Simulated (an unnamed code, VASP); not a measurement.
# InSe: VASP beside the unnamed code, part 2 of 2

Aim: how closely do two programs agree when they are given the same cell, functional and k mesh?  The cell comes out of the VASP series on this material, whose earlier steps may have relaxed, scaled or displaced it; both programs get it as it stands.

VASP 6.6.1 and the unnamed code.

So far: The starting structure; VASP: relaxation of cell and atoms, LDA.

### 3. The unnamed code: relaxation of cell and atoms, LDA

Level of this step: the unnamed code beside VASP: Kohn-Sham DFT, plane waves, LDA (unnamed code).

The unnamed code runs on its default PAW (the set named soft_2) files.

The same cell, functional (in two slightly different forms), mesh and smearing now go to the unnamed code, which takes its cutoff from its data sets.

Input file input.yaml:

```yaml
crystal:
  lattice:
    - [1.9890253529, 1.1483643229, 8.1274262919]
    - [-1.9890253529, 1.1483643229, 8.1274262919]
    - [0.0, -2.2967286459, 8.1274262919]
  atoms:
    - { symbol: In, position: [0.8876072909, 0.8876072909, 0.8876072909] }
    - { symbol: In, position: [0.0001739159, 0.0001739159, 0.0001739159] }
    - { symbol: Se, position: [0.1689998719, 0.1689998719, 0.1689998719] }
    - { symbol: Se, position: [0.3855189214, 0.3855189214, 0.3855189214] }
hamiltonian:
  xc: lda
  pseudopotentials: { kind: paw }
kpoints:
  mp_grid: { grid: [6, 6, 6] }
scf:
  occupations: { method: gaussian, width: 0.03 }
relax:
  f_tol: 0.01
  max_steps: 60
  cell: { stress_tol: 0.05 }
output:
  forces: true
  stress: true
  write_density: true
  write_potential: true
  elf: true
  volumetric_format: npy
```

Run with:

```console
dft run input.yaml --threads 4 --pin off --max-ram 9216MiB --backend cpu --events-out ev --progress --plain --runs-dir out
```

Numbers of over 12 decimals in the logs are rounded to 6 here.

Log:

```text
basis.fft_grid_basis auto: the FFT boxes are laid along the combinations [[1, -1, 0], [0, 1, 0], [0, -1, 1]] of the cell's own vectors, 3.978, 8.446 and 3.978 Å long. The dense box has 27×60×27 points. Along the cell's own vectors, as sized, it would have 60×60×60, 4.94 times as many. Of the 6 symmetry operations that the crystal satisfies within crystal.symmetry.tolerance (time reversal apart; of a slab, those that  [...]
Engine: dft, aarch64-unknown-linux-gnu
Pseudopotentials: kind: paw
Pseudopotential: In, paw, valence charge 13, recommended cutoff 420 eV (normal), In.paw
Pseudopotential: Se, paw, valence charge 16, recommended cutoff 420 eV (normal), Se.paw
Functional definition: SPW92
  exchange = slater_x
  correlation = pw_c
Crystal: 4 atoms, lattice volume = 111.384 Å³
Basis set: ecut = 420 eV, 2205 PW (Γ), FFT grids on a1−a2, a2, −a2+a3
Bands: 35, of which v1, the nominal top of the filled ones, is band 29 counted from 1 (28 counted from 0)
Symmetry: 6 space group operations
Space group: R3m (ITA 160), of the structure as read, at distance tolerance 4.8e-5 Å
k-points: 32 of 216 (time reversal used)
Non-local potential: In, projectors of the file, l = 0: 2, l = 1: 2, l = 2: 2, l = 3: 2
Non-local potential: Se, projectors of the file, l = 0: 2, l = 1: 2, l = 2: 3, l = 3: 1
PAW form: soft (Blöchl's): semilocal exchange-correlation on the pseudo side does not see the compensation charge
PAW frozen core: In, regenerated for the run's functional, and the local potential with it (the file was generated under x = pbe(κ = 0.804, μ = 0.219515), c = pbe(β = 0.066725))
PAW frozen core: Se, regenerated for the run's functional, and the local potential with it (the file was generated under x = pbe(κ = 0.804, μ = 0.219515), c = pbe(β = 0.066725))
PAW one-centre angular grid: In, 590 points (default); XC on 64 Gauss nodes
PAW one-centre angular grid: Se, 590 points (default); XC on 64 Gauss nodes
Initial density: superposition of atomic densities (neutral atoms: chi_scale 0, normalization atom), corrected by the library's trained network
Initial wavefunctions: pseudopotential atomic-orbital guess
Functional: x = slater, c = lda
SCF iter   1: F=—  HF=-21682.760984 eV  |F-HF|=—  |Δ(HF+E_count)|=         —  Δρ=6.89e-3  dr2=5.58e-2  ethr=1.77e-3  ⟨swp⟩=6.9  Hψ=4904  notcnv=0
preconditioner: auto → Resta (q_TF=auto, 2.447 Å⁻¹)  ε∞=3.4  [insulator: Δε(μ)=0.165 eV  Ē_g=13.923 eV  σ=0.030 eV  W_gap=1.00  n_scr=30 (ndim 8)  ℏωp=21.7 eV  f_vac=0.064  D(μ)=0.00/eV (n_scr^D=0)  ε∞_Penn≈3.4]
SCF iter   2: F=—  HF=-21682.746953 eV  |F-HF|=—  |Δ(HF+E_count)|=   1.40e-2  Δρ=2.88e-3  dr2=5.06e-3  ethr=9.62e-5  ⟨swp⟩=3.9  Hψ=2173  notcnv=0  defer=37
SCF iter   3: F=—  HF=-21682.745849 eV  |F-HF|=—  |Δ(HF+E_count)|=   1.10e-3  Δρ=9.24e-4  dr2=7.21e-4  ethr=8.72e-6  ⟨swp⟩=2.0  Hψ=1403  notcnv=0  defer=37
SCF iter   4: F=—  HF=-21682.745759 eV  |F-HF|=—  |Δ(HF+E_count)|=   8.95e-5  Δρ=2.30e-4  dr2=5.52e-5  ethr=1.24e-6  ⟨swp⟩=2.0  Hψ=1254  notcnv=0  defer=37
SCF iter   5: F=—  HF=-21682.745756 eV  |F-HF|=—  |Δ(HF+E_count)|=   2.95e-6  Δρ=4.65e-5  dr2=2.42e-6  ethr=9.51e-8  ⟨swp⟩=3.0  Hψ=2001  notcnv=0  defer=37
SCF iter   6: F=—  HF=-21682.745757 eV  |F-HF|=—  |Δ(HF+E_count)|=   7.94e-7  Δρ=9.69e-6  dr2=1.44e-7  ethr=4.17e-9  ⟨swp⟩=2.0  Hψ=2002  notcnv=0  defer=37
SCF iter   7: F=-21682.745757 eV  HF=-21682.745757 eV  |F-HF|=1.01e-9  |Δ(HF+E_count)|=   3.42e-8  Δρ=3.75e-6  dr2=2.13e-8  ethr=1.72e-10  ⟨swp⟩=8.0  Hψ=7680  notcnv=0
SCF 1 converged in 7 iterations: F = -21682.745757 eV  dr2 = 2.13e-8
  greatest PAW one-centre occupation: 1.000 electrons in one spin orbital (limit 2), on the Se atom at site 2 (counted from 0), in its partial waves of l = 2
relax step   1: F+E_penalty+E_count = -21682.74575715 eV  Δ(F+E_penalty+E_count) = +0.000e0 eV  max|allowed force component| = 2.392e-2 eV/Å  Δτ_max = 0.0000 Å  P = -0.127 GPa  Ω = 111.384 Å³  (7 SCF iters, dr2 threshold 1.00e-7 eV, accepted)
[...]
relax step   2: F+E_penalty+E_count = -21682.74571037 eV  Δ(F+E_penalty+E_count) = +4.677e-5 eV  max|allowed force component| = 3.012e-2 eV/Å  Δτ_max = 0.0084 Å  P = +0.101 GPa  Ω = 111.234 Å³  energy of the carried Pulay correction = +2.689e-5 eV  (5 SCF iters, dr2 threshold 5.66e-8 eV, rejected (line search))
[...]
relax step   3: F+E_penalty+E_count = -21682.74591137 eV  Δ(F+E_penalty+E_count) = -1.542e-4 eV  max|allowed force component| = 7.762e-4 eV/Å  Δτ_max = 0.0010 Å  P = +0.010 GPa  Ω = 111.158 Å³  energy of the carried Pulay correction = +4.043e-5 eV  (8 SCF iters, accepted)
[...]
relax step   4: F+E_penalty+E_count = -21682.74587685 eV  Δ(F+E_penalty+E_count) = +3.452e-5 eV  max|allowed force component| = 7.808e-4 eV/Å  Δτ_max = 0.0000 Å  P = +0.010 GPa  Ω = 111.158 Å³  stress off target by 1.14e-2 GPa  SCF on the basis re-selected at this cell (its energy is not comparable with the rows above)  (4 SCF iters)
basis re-selected at this cell: Δ(F+E_penalty+E_count) = +3.452e-5 eV, ΔP = +0.000 GPa vs the last step (what re-selecting the basis moved, of the pressure what is left beyond the Pulay correction that the steps carried, after the strain that the cell walked since its last selection, with what the two solves' SCF thresholds leave and, on support functions, any second-order correction that the steps lacked; it is no m [...]
SCF converged after 4 iterations
Free energy (F): -21682.745877 eV
Harris-Foulkes:  -21682.745877 eV  (|F-HF|=7.28e-12)
Internal energy: -21682.745877 eV  (E = F + TS)
E sigma→0 (E₀):  -21682.745877 eV
Entropy (-TS):   -0.000000 eV (-0.000 meV/atom)
Fermi energy:    7.816486 eV
--- Per-component energies (eV) ---
  E_band       = -899.898212
  E_kinetic    = 726.851657
  E_local      = -7732.129749  (includes V_loc(G=0)·N_el)
  E_nonlocal   = -437.840830
  E_hartree    = 3561.434241
  E_xc         = -634.430881
  E_vxc        = -399.418597  (∫ρ·V_xc dr)
  E_paw        = -11685.111243  (= ΣΔE_a)
  E_vpaw       = -180.228053  (= ΣTr[D̂ρ^β])
  E_aug_tail   = -0.001150  (compensation charges beyond the density's cutoff)
  E_ewald      = -5486.521718
  E_core_change = 5.003797  (= ΣΔE_core)
  E_smearing   = -0.000000  (= −TS)
  E_closure    = 0.000000  (closes the sum)
  Σ components = -21682.745877   (vs F -21682.745877, Δ=0.00e0)
--- Forces (eV/Å), atoms counted from 1 ---
  atom   1  In     0.00000000    -0.00000000     0.00041468
  atom   2  In     0.00000000     0.00000000    -0.00078044
  atom   3  Se    -0.00000000    -0.00000000     0.00055627
  atom   4  Se    -0.00000000     0.00000000    -0.00018896
  max |Σ_I F_I| component: 1.55e-6 eV/Å
--- Stress (GPa, compression-positive) ---
        0.011446       0.000000       0.000000
        0.000000       0.011446       0.000000
        0.000000       0.000000       0.006047
  P = ⅓ Tr σ = 0.0096 GPa (0.096 kbar)
--- Band table (eV; the first three rows and the last of 32) ---
  k-point 0: bands = [... 25 lower, 6.2488, 6.2488, 6.4226, 6.4226, 9.4221, 9.6341, 11.9028, 11.9028, ... 2 higher]
  k-point 1: bands = [... 25 lower, 5.8302, 5.9029, 6.1399, 6.5339, 9.7721, 10.2464, 11.2853, 12.0768, ... 2 higher]
  k-point 2: bands = [... 25 lower, 5.3738, 5.5595, 5.6122, 6.3426, 8.9823, 9.6584, 11.3080, 11.8725, ... 2 higher]
  k-point 31: bands = [... 25 lower, 6.1704, 6.5123, 6.5123, 7.7256, 7.9074, 9.6923, 11.7823, 11.7823, ... 2 higher]
--- Relaxed structure (3 steps of the walk, 2 accepted, 1 SCFs on fresh bases) ---
  F+E_penalty+E_count = -21682.74587685 eV   max|allowed force component| = 7.808e-4 eV/Å   (the final SCF, on the basis selected at the relaxed cell)
  cell:  # Å, volume = 111.1578 Å³
    - [1.988049, 1.147800, 8.118862]
    - [-1.988049, 1.147800, 8.118862]
    - [0, -2.295601, 8.118862]
  atoms:
    - { symbol: In, position: [0.887599, 0.887599, 0.887599] }
    - { symbol: In, position: [0.000184413, 0.000184413, 0.000184413] }
    - { symbol: Se, position: [0.169038, 0.169038, 0.169038] }
    - { symbol: Se, position: [0.385478, 0.385478, 0.385478] }
```

Run time: 12 s. Hardware: 4 threads of Arm Neoverse V1, shared host; peak memory 0.45 GiB.

### 4. Differences

Known differences besides the PAW data sets themselves: the two LDA forms differ slightly; both relaxations stop at a tolerance, which leaves soft axes loose, and VASP keeps its plane-wave basis; the data sets hold 58 valence electrons in the unnamed code (default PAW (the set named soft_2) files) and 38 in VASP; the cutoff is 420 eV in the unnamed code and 450 eV in VASP; the unnamed code makes its cores anew for this functional, VASP keeps those of its LDA data sets; the unnamed code adds a Pulay correction to the stress that steers its cell, VASP none. Total energies have different zeros and are not compared.

Compared:

| quantity | unnamed code | VASP | difference |
| --- | --- | --- | --- |
| volume (Å³) | 111.16 | 111.44 | -0.25 % |
| edge a after relaxation, in the typed setting (Å) | 8.437 | 8.447 | -0.12 % |

The walks stopped with 0.01 GPa left in the unnamed code and 0.00 GPa in VASP; each walk ends within a tolerance, so the volume difference is uncertain by about these residues over the bulk modulus, most in soft cells.

### 5. What came out

```json
{"difference in volume (relaxation of cell and atoms, LDA)": "-0.25 %"}
```

The difference in volume is -0.25 % (relaxation of cell and atoms, LDA), within the 1.2 % picked in this series as the mark of a large difference, as far as the stopping tolerances let one tell. How closely two codes agree says nothing of how well the functional describes the real material.

[Lines on the potential files, build, host, timing and source positions are cut from VASP's logs without a mark.]

[Logs are printed without paths, hosts, clocks, repeated set-up lines and the standing remarks that a program may print on its own settings, such as how far it seeks lower states.]

[Hosts, paths, dates, database ids (printed as entryN), source tags and the programs' standing remarks are cut or masked in the printed files.]
